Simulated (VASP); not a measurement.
# GdZn (Pm-3m) in VASP: single point with PBEsol

Aim: the single point of GdZn with PBEsol.

All numbers are computed with VASP 6.6.1; they aren't measurements. Logs are shortened: lines on timing, memory, paths and dates and some standing lists are left out, and cuts for length are marked.

### Step 1. The cell of the first run

The structure is cubic, space group Pm-3m (No. 221). Conventional cell: a = 3.618 Å, b = 3.618 Å, c = 3.618 Å, α = 90.00°, β = 90.00°, γ = 90.00°. Gd (site symmetry m-3m) has 8 Zn at 3.13 Å and 6 Gd at 3.62 Å within 4.1 Å. Within 4.1 Å of Zn (site symmetry m-3m) lie 8 Gd at 3.13 Å and 6 Zn at 3.62 Å.

### Step 2. Single point, PBEsol, collinear spin, ferromagnetic start

INCAR reads:

```
SYSTEM = GdZn
ALGO     = Normal         ! electronic algorithm
EDIFF    = 1E-6           ! SCF threshold, eV
ENCUT    = 600            ! plane-wave cutoff, eV
GGA      = PS             ! functional
GGA_COMPAT= .False.      
ISIF     = 2              ! what is computed and relaxed
ISMEAR   = 0              ! smearing method
ISPIN    = 2              ! spin polarisation
LASPH    = .True.         ! aspherical terms in the spheres
LCHARG   = .True.         ! write CHGCAR
LELF     = .True.         ! ELF
LMAXMIX  = 6              ! l up to which the mixer works
LORBIT   = 11             ! projections on sites
LREAL    = .False.        ! projectors in reciprocal space
LVHAR    = .True.       
LWAVE    = .False.        ! write WAVECAR
MAGMOM   = 7 0            ! initial moments
NBANDS   = 26             ! bands
NELM     = 200            ! most SCF steps
PREC     = Accurate       ! precision mode
SIGMA    = 0.1            ! smearing width, eV
```

KPOINTS reads:

```
k-points
0
Gamma
  6 6 6
  0 0 0
```

POSCAR reads:

```
GdZn
1.0
    3.6180000000      0.0000000000      0.0000000000
    0.0000000000      3.6180000000      0.0000000000
    0.0000000000      0.0000000000      3.6180000000
Gd Zn
1 1
Direct
    0.0000000000      0.0000000000      0.0000000000
    0.5000000000      0.5000000000      0.5000000000
```

Potentials or basis: VASP PAW PBE potentials, release 64 (Gd, Zn).

Run with:

```
$ cat potpaw_PBE.64/Gd/POTCAR potpaw_PBE.64/Zn/POTCAR > POTCAR
$ mpirun -np 1 vasp_std > vasp.out
```

OUTCAR:

```text
SYSTEM = GdZn
   EDIFF = 1E-6
   ENCUT = 600
   GGA = PS
   ISIF = 2
   ISMEAR = 0
   ISPIN = 2
   LASPH = .True.
   LORBIT = 11
   LREAL = .False.
   NELM = 200
   PREC = Accurate

 ion  position               nearest neighbor table
   1  0.000  0.000  0.000-   2 3.13   2 3.13   2 3.13   2 3.13   2 3.13   2 3.13   2 3.13   2 3.13

   2  0.500  0.500  0.500-   1 3.13   1 3.13   1 3.13   1 3.13   1 3.13   1 3.13   1 3.13   1 3.13

  LATTYP: Found a simple cubic cell.
 ALAT       =     3.6180000000

  Lattice vectors:

 A1 = (   3.6180000000,   0.0000000000,   0.0000000000)
 A2 = (   0.0000000000,   3.6180000000,   0.0000000000)
 A3 = (   0.0000000000,   0.0000000000,   3.6180000000)

Analysis of symmetry for initial positions (statically):
=====================================================================
 Subroutine PRICEL returns:
 Original cell was already a primitive cell.

 Routine SETGRP: Setting up the symmetry group for a
 simple cubic supercell.

 Subroutine GETGRP returns: Found 48 space group operations
 (whereof 48 operations were pure point group operations)
 out of a pool of 48 trial point group operations.

The static configuration has the point symmetry O_h .

Analysis of symmetry for dynamics (positions and initial velocities):
=====================================================================
 Subroutine PRICEL returns:
 Original cell was already a primitive cell.

 Routine SETGRP: Setting up the symmetry group for a
 simple cubic supercell.

 Subroutine GETGRP returns: Found 48 space group operations
 (whereof 48 operations were pure point group operations)
 out of a pool of 48 trial point group operations.

The dynamic configuration has the point symmetry O_h .

Analysis of structural, dynamic, and magnetic symmetry:
=====================================================================
 Subroutine PRICEL returns:
 Original cell was already a primitive cell.

 Routine SETGRP: Setting up the symmetry group for a
 simple cubic supercell.

 Subroutine GETGRP returns: Found 48 space group operations
 (whereof 48 operations were pure point group operations)
 out of a pool of 48 trial point group operations.

The overall configuration has the point symmetry O_h .

 Subroutine INISYM returns: Found 48 space group operations
 (whereof 48 operations are pure point group operations),
 and found     1 'primitive' translations

----------------------------------------------------------------------------------------

                                     Primitive cell

  volume of cell :      47.3593

  direct lattice vectors                    reciprocal lattice vectors
     3.618000000  0.000000000  0.000000000     0.276395799  0.000000000  0.000000000
     0.000000000  3.618000000  0.000000000     0.000000000  0.276395799  0.000000000
     0.000000000  0.000000000  3.618000000     0.000000000  0.000000000  0.276395799

  length of vectors
     3.618000000  3.618000000  3.618000000     0.276395799  0.276395799  0.276395799

  position of ions in fractional coordinates (direct lattice)
     0.000000000  0.000000000  0.000000000
     0.500000000  0.500000000  0.500000000

  ion indices of the primitive-cell ions
   primitive index   ion index
                 1           1
                 2           2

----------------------------------------------------------------------------------------

 KPOINTS: k-points

Automatic generation of k-mesh.
 Grid dimensions read from file:
 generate k-points for:    6    6    6

 Generating k-lattice:

  Cartesian coordinates                     Fractional coordinates (reciprocal lattice)
     0.046065966  0.000000000  0.000000000     0.166666667  0.000000000  0.000000000
     0.000000000  0.046065966  0.000000000     0.000000000  0.166666667  0.000000000
     0.000000000  0.000000000  0.046065966     0.000000000  0.000000000  0.166666667

  Length of vectors
     0.046065966  0.046065966  0.046065966

  Shift w.r.t. Gamma in fractional coordinates (k-lattice)
     0.000000000  0.000000000  0.000000000

 Subroutine IBZKPT returns following result:
 ===========================================

 Found     20 irreducible k-points:

 Following reciprocal coordinates:
            Coordinates               Weight
  0.000000  0.000000  0.000000      1.000000
  0.166667  0.000000  0.000000      6.000000
  0.333333  0.000000  0.000000      6.000000
  0.500000  0.000000  0.000000      3.000000
  0.166667  0.166667  0.000000     12.000000
  0.333333  0.166667  0.000000     24.000000
[... 12 lines left out ...]
  0.500000  0.500000  0.333333      6.000000
  0.500000  0.500000  0.500000      1.000000
   k-points           NKPTS =     20   k-points in BZ     NKDIM =     20   number of bands    NBANDS=     26
   number of dos      NEDOS =    301   number of ions     NIONS =      2
   total plane-waves  NPLWV =  27000
   dimension x,y,z NGX =    30 NGY =   30 NGZ =   30
   dimension x,y,z NGXF=    60 NGYF=   60 NGZF=   60
   ions per type =               1   1
   NGX,Y,Z   is equivalent  to a cutoff of  13.78, 13.78, 13.78 a.u.
   NGXF,Y,Z  is equivalent  to a cutoff of  27.57, 27.57, 27.57 a.u.
 SYSTEM =  GdZn
   PREC   = accura    normal or accurate (medium, high low for compatibility)
   ISTART =      0    job   : 0-new  1-cont  2-samecut
   ICHARG =      2    charge: 1-file 2-atom 10-const
   ISPIN  =      2    spin polarized calculation?
   LNONCOLLINEAR =      F non collinear calculations
   LSORBIT =      F    spin-orbit coupling
   LASPH  =      T    aspherical Exc in radial PAW
   ENCUT  =  600.0 eV  44.10 Ry    6.64 a.u.   7.23  7.23  7.23*2*pi/ulx,y,z
   NELM   =    200;   NELMIN=  2; NELMDL= -5     # of ELM steps
   EDIFF  = 0.1E-05   stopping-criterion for ELM
   LREAL  =      F    real-space projection
   EDIFFG = 0.1E-04   stopping-criterion for IOM
   NSW    =      0    number of steps for IOM
   IBRION =     -1    ionic relax: 0-MD 1-quasi-New 2-CG
   NFREE  =      0    steps in history (QN), initial steepest desc. (CG)
   ISIF   =      2    stress and relaxation
   ISYM   =      2    0-nonsym 1-usesym 2-fastsym
   POTIM  = 0.5000    time-step for ionic-motion
   TEBEG  =    0.0;   TEEND  =   0.0 temperature during run
   PSTRESS=    0.0 pullay stress
   NELECT =      30.0000    total number of electrons
   NUPDOWN=      -1.0000    fix difference up-down
   EMIN   =  10.00;   EMAX   =-10.00  energy-range for DOS
   EFERMI =   0.00;   METHOD = LEGACY
   ISMEAR =     0;   SIGMA  =   0.10  broadening in eV -4-tet -1-fermi 0-gaus
   EFERMI_NEDOS =   21; number of points for ismear=-14 and -15
   IALGO  =     38    algorithm
   IMIX   =      4    mixing-type and parameters
     AMIX     =   0.40;   BMIX     =  1.00
     AMIX_MAG =   1.60;   BMIX_MAG =  1.00
  volume/ion in A,a.u.               =      23.68       159.80
  Fermi-wavevector in a.u.,A,eV,Ry     =   1.405983  2.656922 26.895830  1.976788
  Thomas-Fermi vector in A             =   2.528389
   LORBIT       =     11    0 simple, 1 ext, 2 COOP (PROOUT), +10 PAW based schemes
   GGA     = PS    functional components
   LHFCALC =     F    Hartree Fock is set to
   AEXX    =    0.0000 exact exchange contribution
   IVDW    =     0    specifies the selected vdW correction
   LEPSILON=     F    determine dielectric tensor
   LRPA    =     F    only Hartree local field effects (RPA)
 spin polarized calculation
 Gauss-broadening in eV      SIGMA  =   0.10
  energy-cutoff  :      600.00
  volume of cell :       47.36
 maximum number of plane-waves:      1596
 NGX is ok and might be reduce to    30
   NGX = 15   NGY = 15   NGZ = 15

 number of electron      29.9999999 magnetization       7.4870400

 Free energy of the ion-electron system (eV)
  ---------------------------------------------------
  ext. energy  EPLUGINS =         0.00000000
  ---------------------------------------------------
  free energy    TOTEN  =       -14.29999354 eV

  energy without entropy =      -14.28887204  energy(sigma->0) =      -14.29443279

 E-fermi :   2.7568     XC(G=0): -10.7255

 val. band max:        2.7454859503   @ k =   0.3333   0.1667   0.0000
 cond. band min:       2.7686876988   @ k =   0.5000   0.5000   0.0000
 fundamental gap:      0.0232017486
 Fermi energy:         2.7568419399

 spin component 1

 k-point     1 :       0.0000    0.0000    0.0000
  band No.  band energies     occupation
      1     -42.3932      1.00000
      2     -19.6258      1.00000
      3     -19.6258      1.00000
      4     -19.6258      1.00000
      5      -4.3128      1.00000
      6      -4.3128      1.00000
[... 18 lines left out ...]
     25       7.5109      0.00000
     26      10.9672      0.00000

 k-point     2 :       0.1667    0.0000    0.0000
  band No.  band energies     occupation
      1     -42.3881      1.00000
      2     -19.7276      1.00000
      3     -19.6173      1.00000
      4     -19.6173      1.00000
      5      -4.2993      1.00000
      6      -4.2661      1.00000
[... 18 lines left out ...]
     25       9.2054      0.00000
     26      12.1947      0.00000

 k-point     3 :       0.3333    0.0000    0.0000
  band No.  band energies     occupation
      1     -42.3777      1.00000
      2     -19.9244      1.00000
      3     -19.6003      1.00000
      4     -19.6003      1.00000
      5      -4.2725      1.00000
      6      -4.1770      1.00000
[... 456 lines left out ...]
 k-point    19 :       0.5000    0.5000    0.3333
  band No.  band energies     occupation
      1     -42.3376      1.00000
      2     -19.9243      1.00000
      3     -19.9243      1.00000
      4     -19.8259      1.00000
      5      -4.2250      1.00000
      6      -4.2013      1.00000
[... 18 lines left out ...]
     25       9.8696      0.00000
     26      12.6050      0.00000

 k-point    20 :       0.5000    0.5000    0.5000
  band No.  band energies     occupation
      1     -42.3326      1.00000
      2     -19.9125      1.00000
      3     -19.9125      1.00000
      4     -19.9125      1.00000
      5      -4.1978      1.00000
      6      -4.1978      1.00000
[... 18 lines left out ...]
     25       8.5513      0.00000
     26      12.1375      0.00000
 Fermi energy:         2.7568419399

 spin component 2

 k-point     1 :       0.0000    0.0000    0.0000
  band No.  band energies     occupation
      1     -39.2049      1.00000
      2     -17.2768      1.00000
      3     -17.2768      1.00000
      4     -17.2768      1.00000
      5      -4.2789      1.00000
      6      -4.2789      1.00000
[... 18 lines left out ...]
     25       8.1186      0.00000
     26      11.7757      0.00000

 k-point     2 :       0.1667    0.0000    0.0000
  band No.  band energies     occupation
      1     -39.1984      1.00000
      2     -17.4035      1.00000
      3     -17.2660      1.00000
      4     -17.2660      1.00000
      5      -4.2662      1.00000
      6      -4.2322      1.00000
[... 18 lines left out ...]
     25       9.9620      0.00000
     26      12.9604      0.00000

 k-point     3 :       0.3333    0.0000    0.0000
  band No.  band energies     occupation
      1     -39.1854      1.00000
      2     -17.6457      1.00000
      3     -17.2444      1.00000
      4     -17.2444      1.00000
      5      -4.2408      1.00000
      6      -4.1438      1.00000
[... 456 lines left out ...]
 k-point    19 :       0.5000    0.5000    0.3333
  band No.  band energies     occupation
      1     -39.1353      1.00000
      2     -17.6315      1.00000
      3     -17.6315      1.00000
      4     -17.5124      1.00000
      5      -4.1994      1.00000
      6      -4.1800      1.00000
[... 18 lines left out ...]
     25      11.2082      0.00000
     26      13.5751      0.00000

 k-point    20 :       0.5000    0.5000    0.5000
  band No.  band energies     occupation
      1     -39.1291      1.00000
      2     -17.6159      1.00000
      3     -17.6159      1.00000
      4     -17.6159      1.00000
      5      -4.1735      1.00000
      6      -4.1735      1.00000
[... 18 lines left out ...]
     25      10.0888      0.00000
     26      13.4710      0.00000

------------------------ aborting loop because EDIFF is reached ----------------------------------------

  FORCE on cell =-STRESS in cart. coord.  units (eV):
  Direction    XX          YY          ZZ          XY          YZ          ZX
  --------------------------------------------------------------------------------------
  -------------------------------------------------------------------------------------
  Total       -1.0879404     -1.0879404     -1.0879404     -0.0000000     -0.0000000      0.0000000
  in kB      -36.8052704    -36.8052704    -36.8052704     -0.0000000     -0.0000000      0.0000000
  external PRESSURE =     -36.8052704 kB  Pullay stress =       0.0000000 kB

 VOLUME and BASIS-vectors are now :
 -----------------------------------------------------------------------------
  energy-cutoff  :      600.00
  volume of cell :       47.36
      direct lattice vectors                 reciprocal lattice vectors
     3.618000000  0.000000000  0.000000000     0.276395799  0.000000000  0.000000000
     0.000000000  3.618000000  0.000000000     0.000000000  0.276395799  0.000000000
     0.000000000  0.000000000  3.618000000     0.000000000  0.000000000  0.276395799

 POSITION                                       TOTAL-FORCE (eV/Angst)
 -----------------------------------------------------------------------------------
      0.00000      0.00000      0.00000         0.000000      0.000000      0.000000
      1.80900      1.80900      1.80900         0.000000      0.000000      0.000000
 -----------------------------------------------------------------------------------
    total drift:                                0.000000      0.000000      0.000000

  FREE ENERGIE OF THE ION-ELECTRON SYSTEM (eV)
  ---------------------------------------------------
  free  energy   TOTEN  =       -14.2999935409 eV

  energy  without entropy=      -14.2888720435  energy(sigma->0) =      -14.29443279

 total charge

# of ion       s       p       d       f       tot
--------------------------------------------------
    1        2.048   5.571   0.554   7.001  15.174
    2        0.682   0.390   9.689   0.000  10.761
--------------------------------------------------
tot          2.730   5.961  10.243   7.001  25.934

 magnetization (x)

# of ion       s       p       d       f       tot
--------------------------------------------------
    1        0.002  -0.058   0.202   6.794   6.940
    2       -0.021   0.019   0.012   0.000   0.010
--------------------------------------------------
tot         -0.019  -0.039   0.214   6.794   6.951
```

It took 3.3 min on 1 thread of Intel Xeon 8481C, shared host; peak memory 0.23 GiB.

What came out:

```
Free energy                                           : -14.3000 eV
Pressure                                              : -3.7 GPa
Net moment                                            : 7.49 μB per cell
Site moments                                          : Gd +6.94; Zn +0.01 μB
Valence electrons inside the program's atomic spheres : Gd 15.17; Zn 10.76
```

Levels at points of the mesh, in eV from the Fermi level:
Spin up:
```
           k point  band 15  band 16  band 17  band 18  band 19  band 20  band 21  band 22  band 23  band 24
(0.00, 0.00, 0.00)    -4.65    -4.65    -4.62    -0.48    -0.48     4.21     4.21     4.21     4.75     4.75
(0.50, 0.00, 0.00)    -4.59    -4.59    -3.88    -3.58    -0.05     1.17     1.17     4.36     5.59     7.74
(0.50, 0.50, 0.00)    -4.60    -4.59    -4.13    -0.26     0.01     0.01     2.59     2.59     5.63     6.20
(0.50, 0.50, 0.50)    -4.60    -4.60    -2.10    -2.10    -2.10    -0.48     5.37     5.37     5.37     5.79
```
Spin down:
| k point | band 7 | band 8 | band 9 | band 10 | band 11 | band 12 | band 13 | band 14 | band 15 | band 16 |
| --- | --- | --- | --- | --- | --- | --- | --- | --- | --- | --- |
| (0.00, 0.00, 0.00) | -6.87 | -6.87 | -6.87 | -6.68 | 0.54 | 0.54 | 0.56 | 0.56 | 0.56 | 0.57 |
| (0.50, 0.00, 0.00) | -6.89 | -6.86 | -6.86 | -3.68 | -2.96 | 0.48 | 0.57 | 0.61 | 0.61 | 0.66 |
| (0.50, 0.50, 0.00) | -6.95 | -6.95 | -6.74 | -3.87 | 0.01 | 0.01 | 0.54 | 0.59 | 0.59 | 0.70 |
| (0.50, 0.50, 0.50) | -6.93 | -6.74 | -6.74 | -1.63 | -1.63 | -1.63 | -1.15 | 0.60 | 0.60 | 0.60 |

Caveat: the cell stands under tension; the PAW data sets were made with another functional, which shifts forces and pressure a little; spin-orbit coupling is left out, which moves the levels of the heavy elements; semilocal functionals describe open f shells poorly, which spoils levels, moments and volumes.
